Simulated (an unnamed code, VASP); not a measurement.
# AlNi in two plane-wave programs, part 2 of 2

Wanted: the spread between two codes on one cell, functional and k mesh. The cell is taken from a series of runs on this material, whose earlier steps may have relaxed, scaled, displaced or heated it; both programs get it as it stands.

VASP 6.6.1 and the unnamed code.

So far: Starting point; VASP: zone-centre phonons, PBEsol.

## (3) the unnamed code: zone-centre phonons, PBEsol

Level of this step: the unnamed code beside VASP: Kohn-Sham DFT, plane waves, PBEsol (unnamed code).

The unnamed code runs on its default PAW (the set named soft_2) files.

The same cell, functional, mesh and smearing now go to the unnamed code, which takes its cutoff from its data sets.

File input.yaml:

```yaml
crystal:
  lattice:
    - [2.8903612093, 0.0, 0.0]
    - [0.0, 2.8903612093, 0.0]
    - [0.0, 0.0, 2.8903612093]
  atoms:
    - { symbol: Al, position: [0.0, 0.0, 0.0] }
    - { symbol: Ni, position: [0.5, 0.5, 0.5] }
kpoints:
  mp_grid: { grid: [16, 16, 16] }
hamiltonian:
  xc: pbesol
scf:
  occupations: { method: methfessel_paxton, width: 0.2 }
  lower_state_search: "off"
output:
  eigenvalues: true
phonons:
  method: dfpt
  qmesh: [4, 4, 4]
  temperatures: { t_max: 1000, t_step: 50 }
  qpath:
    path:
      - [[0.0, 0.0, 0.0], [0.0, 0.5, 0.0], [0.5, 0.5, 0.0], [0.0, 0.0, 0.0], [0.5, 0.5, 0.5], [0.0, 0.5, 0.0]]
      - [[0.5, 0.5, 0.5], [0.5, 0.5, 0.0]]
    npoints: 10
```

On the command line:

```
> dft run input.yaml --threads 8 --pin off --max-ram 16384MiB --backend cpu --events-out ev --progress --plain --runs-dir out
```

Numbers of over 12 decimals in the logs are rounded to 6 here.

What it wrote:

```text
Engine: dft, aarch64-unknown-linux-gnu
Pseudopotentials: kind: paw
Pseudopotential: Al, paw, valence charge 3, recommended cutoff 420 eV (normal), Al.paw
Pseudopotential: Ni, paw, valence charge 18, recommended cutoff 420 eV (normal), Ni.paw
Functional definition: PBEsol
  exchange = pbesol_x
  correlation = pbesol_c
Crystal: 2 atoms, lattice volume = 24.147 Å³
Basis set: ecut = 420 eV, 461 PW (Γ), exchange–correlation on 40×40×40 points (8 copies of the dense FFT grid, shifted against one another)
Bands: 15, of which v1, the nominal top of the filled ones, is band 11 counted from 1 (10 counted from 0)
Symmetry: 48 space group operations
k-points: 165 of 4096
Non-local potential: Al, projectors of the file, l = 0: 2, l = 1: 2, l = 2: 1
Non-local potential: Ni, projectors of the file, l = 0: 3, l = 1: 2, l = 2: 3, l = 3: 1
PAW form: soft (Blöchl's): semilocal exchange-correlation on the pseudo side does not see the compensation charge
PAW frozen core: Al, regenerated for the run's functional, and the local potential with it (the file was generated under x = pbe(κ = 0.804, μ = 0.219515), c = pbe(β = 0.066725))
PAW frozen core: Ni, regenerated for the run's functional, and the local potential with it (the file was generated under x = pbe(κ = 0.804, μ = 0.219515), c = pbe(β = 0.066725))
PAW one-centre angular grid: Al, 110 points (default); XC on 64 Gauss nodes
PAW one-centre angular grid: Ni, 590 points (default); XC on 64 Gauss nodes
Initial density: superposition of atomic densities (neutral atoms: chi_scale 0, normalization atom), corrected by the library's trained network
Initial wavefunctions: pseudopotential atomic-orbital guess
Functional: x = pbesol(κ = 0.804, μ = 0.123457), c = pbesol(β = 0.046)
SCF iter   1: F=—  HF=-6330.858969 eV  |F-HF|=—  |Δ(HF+E_count)|=         —  Δρ=1.76e-2  dr2=4.32e-2  ethr=1.77e-3  ⟨swp⟩=4.1  Hψ=11056  notcnv=0
preconditioner: auto → none  [metal: Δε(μ)=0.012 eV  Ē_g=9.519 eV  σ=0.200 eV  W_gap=0.05  n_scr=6 (ndim 8)  ℏωp=27.2 eV  f_vac=0.000  D(μ)=0.80/eV (n_scr^D=6)  sad-step TF]
SCF iter   2: F=—  HF=-6330.853650 eV  |F-HF|=—  |Δ(HF+E_count)|=   5.32e-3  S|Δr|=    0.00e0  Δρ=5.83e-3  dr2=5.35e-3  ethr=2.06e-4  ⟨swp⟩=1.1  Hψ=3818  notcnv=0  defer=1
SCF iter   3: F=—  HF=-6330.853061 eV  |F-HF|=—  |Δ(HF+E_count)|=   5.88e-4  S|Δr|=    0.00e0  Δρ=8.92e-4  dr2=1.33e-4  ethr=2.55e-5  ⟨swp⟩=1.0  Hψ=2442  notcnv=0  defer=9
SCF iter   4: F=—  HF=-6330.853040 eV  |F-HF|=—  |Δ(HF+E_count)|=   2.13e-5  S|Δr|=    0.00e0  Δρ=5.53e-5  dr2=2.43e-7  ethr=6.34e-7  ⟨swp⟩=1.3  Hψ=2650  notcnv=0  defer=9
SCF iter   5: F=—  HF=-6330.853050 eV  |F-HF|=—  |Δ(HF+E_count)|=   1.01e-5  S|Δr|=    0.00e0  Δρ=9.52e-6  dr2=1.38e-8  ethr=1.16e-9  ⟨swp⟩=2.0  Hψ=3997  notcnv=0  defer=9
SCF iter   6: F=—  HF=-6330.853050 eV  |F-HF|=—  |Δ(HF+E_count)|=  2.14e-10  S|Δr|=    0.00e0  Δρ=9.87e-7  dr2=1.20e-10  ethr=6.55e-11  ⟨swp⟩=1.3  Hψ=2673  notcnv=0  defer=9
SCF iter   7: F=-6330.853050 eV  HF=-6330.853050 eV  |F-HF|=9.09e-13  |Δ(HF+E_count)|=  2.64e-11  S|Δr|=    0.00e0  Δρ=4.57e-8  dr2=3.09e-13  ethr=1.00e-12  ⟨swp⟩=6.2  Hψ=10729  notcnv=0
SCF 1 converged in 7 iterations: F = -6330.853050 eV  dr2 = 3.09e-13
  greatest PAW one-centre occupation: 1.001 electrons in one spin orbital (limit 2), on the Ni atom at site 1 (counted from 0), in its partial waves of l = 1
phonons: the bands overlap, so this run is a metal and interpolates without the dipole-dipole term. If the crystal is really an insulator or semiconductor, its LO-TO splitting is missing
NSCF: frozen V_eff on 165 k-points
NSCF: frozen V_eff on 405 k-points
DFPT response loops at q = (0, 0, 0) (fractional): preconditioner auto → Kerker (q_TF=auto, 2.666 Å⁻¹) (partly filled bands, converged f_vac=0.000); β = 1.00, the filter's whole step (`scf.mixing.beta` (0.50) is not read by the response loops under this deck's `scf.mixing.preconditioner`; to damp them name `kerker` or `kerker_dos`, under which they read `scf.mixing.beta`, and type it under 1.00, their step now; both keys bind the ground state too); Broyden in place of MSR1
NSCF: frozen V_eff on 2592 k-points
DFPT response loops at q = (0, 0, 0.25) (fractional): mixed as the last ones told, above
NSCF: frozen V_eff on 1458 k-points
DFPT response loops at q = (0, 0, -0.5) (fractional): mixed as the last ones told, above
NSCF: frozen V_eff on 4608 k-points
DFPT response loops at q = (0, 0.25, 0.25) (fractional): mixed as the last ones told, above
NSCF: frozen V_eff on 2592 k-points
DFPT response loops at q = (0, 0.25, -0.5) (fractional): mixed as the last ones told, above
NSCF: frozen V_eff on 1458 k-points
DFPT response loops at q = (0, -0.5, -0.5) (fractional): mixed as the last ones told, above
NSCF: frozen V_eff on 4352 k-points
DFPT response loops at q = (0.25, 0.25, 0.25) (fractional): mixed as the last ones told, above
NSCF: frozen V_eff on 4608 k-points
DFPT response loops at q = (0.25, 0.25, -0.5) (fractional): mixed as the last ones told, above
NSCF: frozen V_eff on 2592 k-points
DFPT response loops at q = (0.25, -0.5, -0.5) (fractional): mixed as the last ones told, above
NSCF: frozen V_eff on 810 k-points
DFPT response loops at q = (-0.5, -0.5, -0.5) (fractional): mixed as the last ones told, above
SCF converged after 7 iterations
Stability not checked: this state was not tested for a lower state beside it, because cold or Methfessel-Paxton smearing, or corrected tetrahedra, fill the levels in a way that the test cannot read (fill_not_monotonic; see scf.lower_state_search)
Free energy (F): -6330.853050 eV
Harris-Foulkes:  -6330.853050 eV  (|F-HF|=9.09e-13)
Internal energy: -6330.854164 eV  (E = F + TS)
E sigma→0 (E₀):  -6330.853329 eV
Entropy (-TS):   0.001114 eV (0.557 meV/atom)
Fermi energy:    13.685381 eV
--- Per-component energies (eV) ---
  E_band       = -340.281241
  E_kinetic    = 311.023978
  E_local      = -4460.226702  (includes V_loc(G=0)·N_el)
  E_nonlocal   = 648.855886
  E_hartree    = 1916.879911
  E_xc         = -125.376407
  E_vxc        = -140.453538  (∫ρ·V_xc dr)
  E_paw        = -2052.961629  (= ΣΔE_a)
  E_vpaw       = -533.241185  (= ΣTr[D̂ρ^β])
  E_aug_tail   = 0.000453  (compensation charges beyond the density's cutoff)
  E_ewald      = -2569.266080
  E_core_change = 0.216428  (= ΣΔE_core)
  E_smearing   = 0.001114  (= −TS)
  E_closure    = 0.000000  (closes the sum)
  Σ components = -6330.853050   (vs F -6330.853050, Δ=0.00e0)
--- Band table (eV; the first three rows and the last of 165) ---
  k-point 0: bands = [... 7 lower, 12.1773, 12.1773, 12.1773, 19.1146, 19.1146, 19.1146, 21.7705, 21.7705]
  k-point 1: bands = [... 7 lower, 12.1457, 12.1457, 12.1806, 18.3369, 19.2094, 19.2094, 21.7747, 22.4724]
  k-point 2: bands = [... 7 lower, 12.0585, 12.0585, 12.1901, 16.9695, 19.4866, 19.4866, 21.7871, 23.5758]
  k-point 164: bands = [... 7 lower, 12.7306, 12.7306, 15.6407, 15.6407, 15.6407, 17.3060, 18.1271, 18.1271]
--- Phonons (Γ-DFPT): 2 representative perturbations + reference (Σ response iterations 6) ---
  ASR residual: 4.984e-5 → 0.000e0 eV/Å²; symmetrization residual: 1.015e-6 eV/Å²
  ASR residual per site (eV/Å²): 4.98e-5 2.57e-5
  Γ frequencies (cm⁻¹): 0.00 0.00 0.00 284.70 284.70 284.70
--- Phonons (arbitrary-q DFPT): 10 irreducible q on the 4×4×4 mesh ---
  q = [0.0000, 0.0000, 0.0000] (star 1, of the zone-centre solve; hermiticity 3.68e-7, symmetrization 2.87e-12): -0.00 -0.00 0.00 284.70 284.70 284.70
  q = [0.0000, 0.0000, 0.2500] (star 6, 4 solved perturbations in 4032 linear systems a pass and spin channel, the states on 1296 of 4096 k-point pairs; hermiticity 1.56e-7, symmetrization 7.12e-14): 115.32 115.32 137.24 272.20 272.20 318.40
  q = [0.0000, 0.0000, -0.5000] (star 3, 4 solved perturbations in 2268 linear systems a pass and spin channel, the states on 729 of 4096 k-point pairs; hermiticity 2.84e-7, symmetrization 1.45e-7): 162.14 162.14 195.62 256.58 256.58 355.36
  q = [0.0000, 0.2500, 0.2500] (star 12, 4 solved perturbations in 7056 linear systems a pass and spin channel, the states on 2304 of 4096 k-point pairs; hermiticity 2.13e-7, symmetrization 9.13e-14): 73.68 147.90 163.64 262.98 310.61 312.49
  q = [0.0000, 0.2500, -0.5000] (star 12, 6 solved perturbations on 1296 of 4096 k-point pairs; hermiticity 1.05e-6, symmetrization 5.18e-7): 127.30 154.32 175.25 252.83 305.97 349.17
  q = [0.0000, -0.5000, -0.5000] (star 3, 4 solved perturbations in 2268 linear systems a pass and spin channel, the states on 729 of 4096 k-point pairs; hermiticity 2.50e-7, symmetrization 6.19e-11): 123.49 123.49 185.82 249.34 338.60 338.60
  q = [0.2500, 0.2500, 0.2500] (star 8, 2 solved perturbations on 2176 of 4096 k-point pairs; hermiticity 2.79e-8, symmetrization 7.24e-13): 108.66 108.66 170.01 302.97 302.97 307.47
  q = [0.2500, 0.2500, -0.5000] (star 12, 4 solved perturbations in 7056 linear systems a pass and spin channel, the states on 2304 of 4096 k-point pairs; hermiticity 1.83e-7, symmetrization 7.27e-8): 132.94 140.62 141.39 293.28 302.07 342.46
  q = [0.2500, -0.5000, -0.5000] (star 6, 4 solved perturbations in 4032 linear systems a pass and spin channel, the states on 1296 of 4096 k-point pairs; hermiticity 2.63e-7, symmetrization 1.34e-7): 137.32 137.32 152.69 289.58 334.13 334.13
  q = [-0.5000, -0.5000, -0.5000] (star 1, 2 solved perturbations on 405 of 4096 k-point pairs; hermiticity 2.60e-10, symmetrization 1.30e-10): 156.21 156.21 156.21 326.08 326.08 326.08
  sum rule: each row above includes the acoustic sum rule's correction from the zone centre's row sums; it moved no ω² by more than (0.71 cm⁻¹)²
  mesh force constants: q→R imaginary residual 2.33e-18; ASR residual 4.984e-5 → 0.000e0 eV/Å²; symmetrization residual 5.329e-15 eV/Å²
  interpolated dispersion: 62 rows × 6 modes
  density of states and harmonic sums: on the 24×24×24 q-mesh, interpolated from the force constants of a 4×4×4 supercell (no non-analytic term)
  largest difference from the sums on the solved wave vectors: F 1.10e-2 eV, S 1.50e-5 and C_V 4.02e-6 eV/K
  zero-point energy: 0.081985 eV/cell   skipped modes (ω ≤ 0): 3   left out of the sums: 3.62e-5 of the cell's modes: C_V's classical limit lies that fraction below 3 k_B per atom; for a crystal, a wire or a layer, F and S can be off by more, and a phonons.interpolated_qmesh denser along its periods is the remedy for the sampling
```

It took 2.8 min on 8 threads of Arm Neoverse V1, shared host; peak memory 2.3 GiB.

## (4) Comparison

Known differences besides the potentials themselves: VASP's run holds the zone centre alone; the data sets hold 21 valence electrons in the unnamed code (on its default PAW (the set named soft_2) files) and 13 in VASP; the cutoff is 420 eV in the unnamed code and 600 eV in VASP; the unnamed code makes its cores anew for this functional, VASP keeps those of its PBE data sets. Total energies have different zeros and are not compared.

Both answers:

```csv
quantity,unnamed code,VASP,difference
optical mode 1 to 3 (cm⁻¹),284.7,285.8,-0.38 %
```

Modes are paired by rising frequency, not by their patterns, so a pair may set unlike modes beside each other; they are those without the splitting of longitudinal modes.

## (5) Results

```yaml
r_m_s_difference_of_the_optical_zone_centre_modes_each_program_s_sorted_by_frequency_zone_centre_phonons_pbesol: 1.1 cm⁻¹
```

In words: The r.m.s. difference of the optical zone-centre modes, each program's sorted by frequency is 1.1 cm⁻¹ (zone-centre phonons, PBEsol). The data sets hold unlike numbers of valence electrons (21 in the unnamed code and 13 in VASP), so part of the differences may come from the potentials. How closely two codes agree says nothing of how well the functional describes the real material.

[Lines on the potential files, build, host, timing and source positions are cut from VASP's logs without a mark.]

[Logs are printed without paths, hosts, clocks, repeated set-up lines and the standing remarks that a program may print on its own settings, such as how far it seeks lower states.]

[Hosts, paths, dates, database ids (printed as entryN), source tags and the programs' standing remarks are cut or masked in the printed files.]

[VASP runs that did not converge can be left out without a line of their own.]
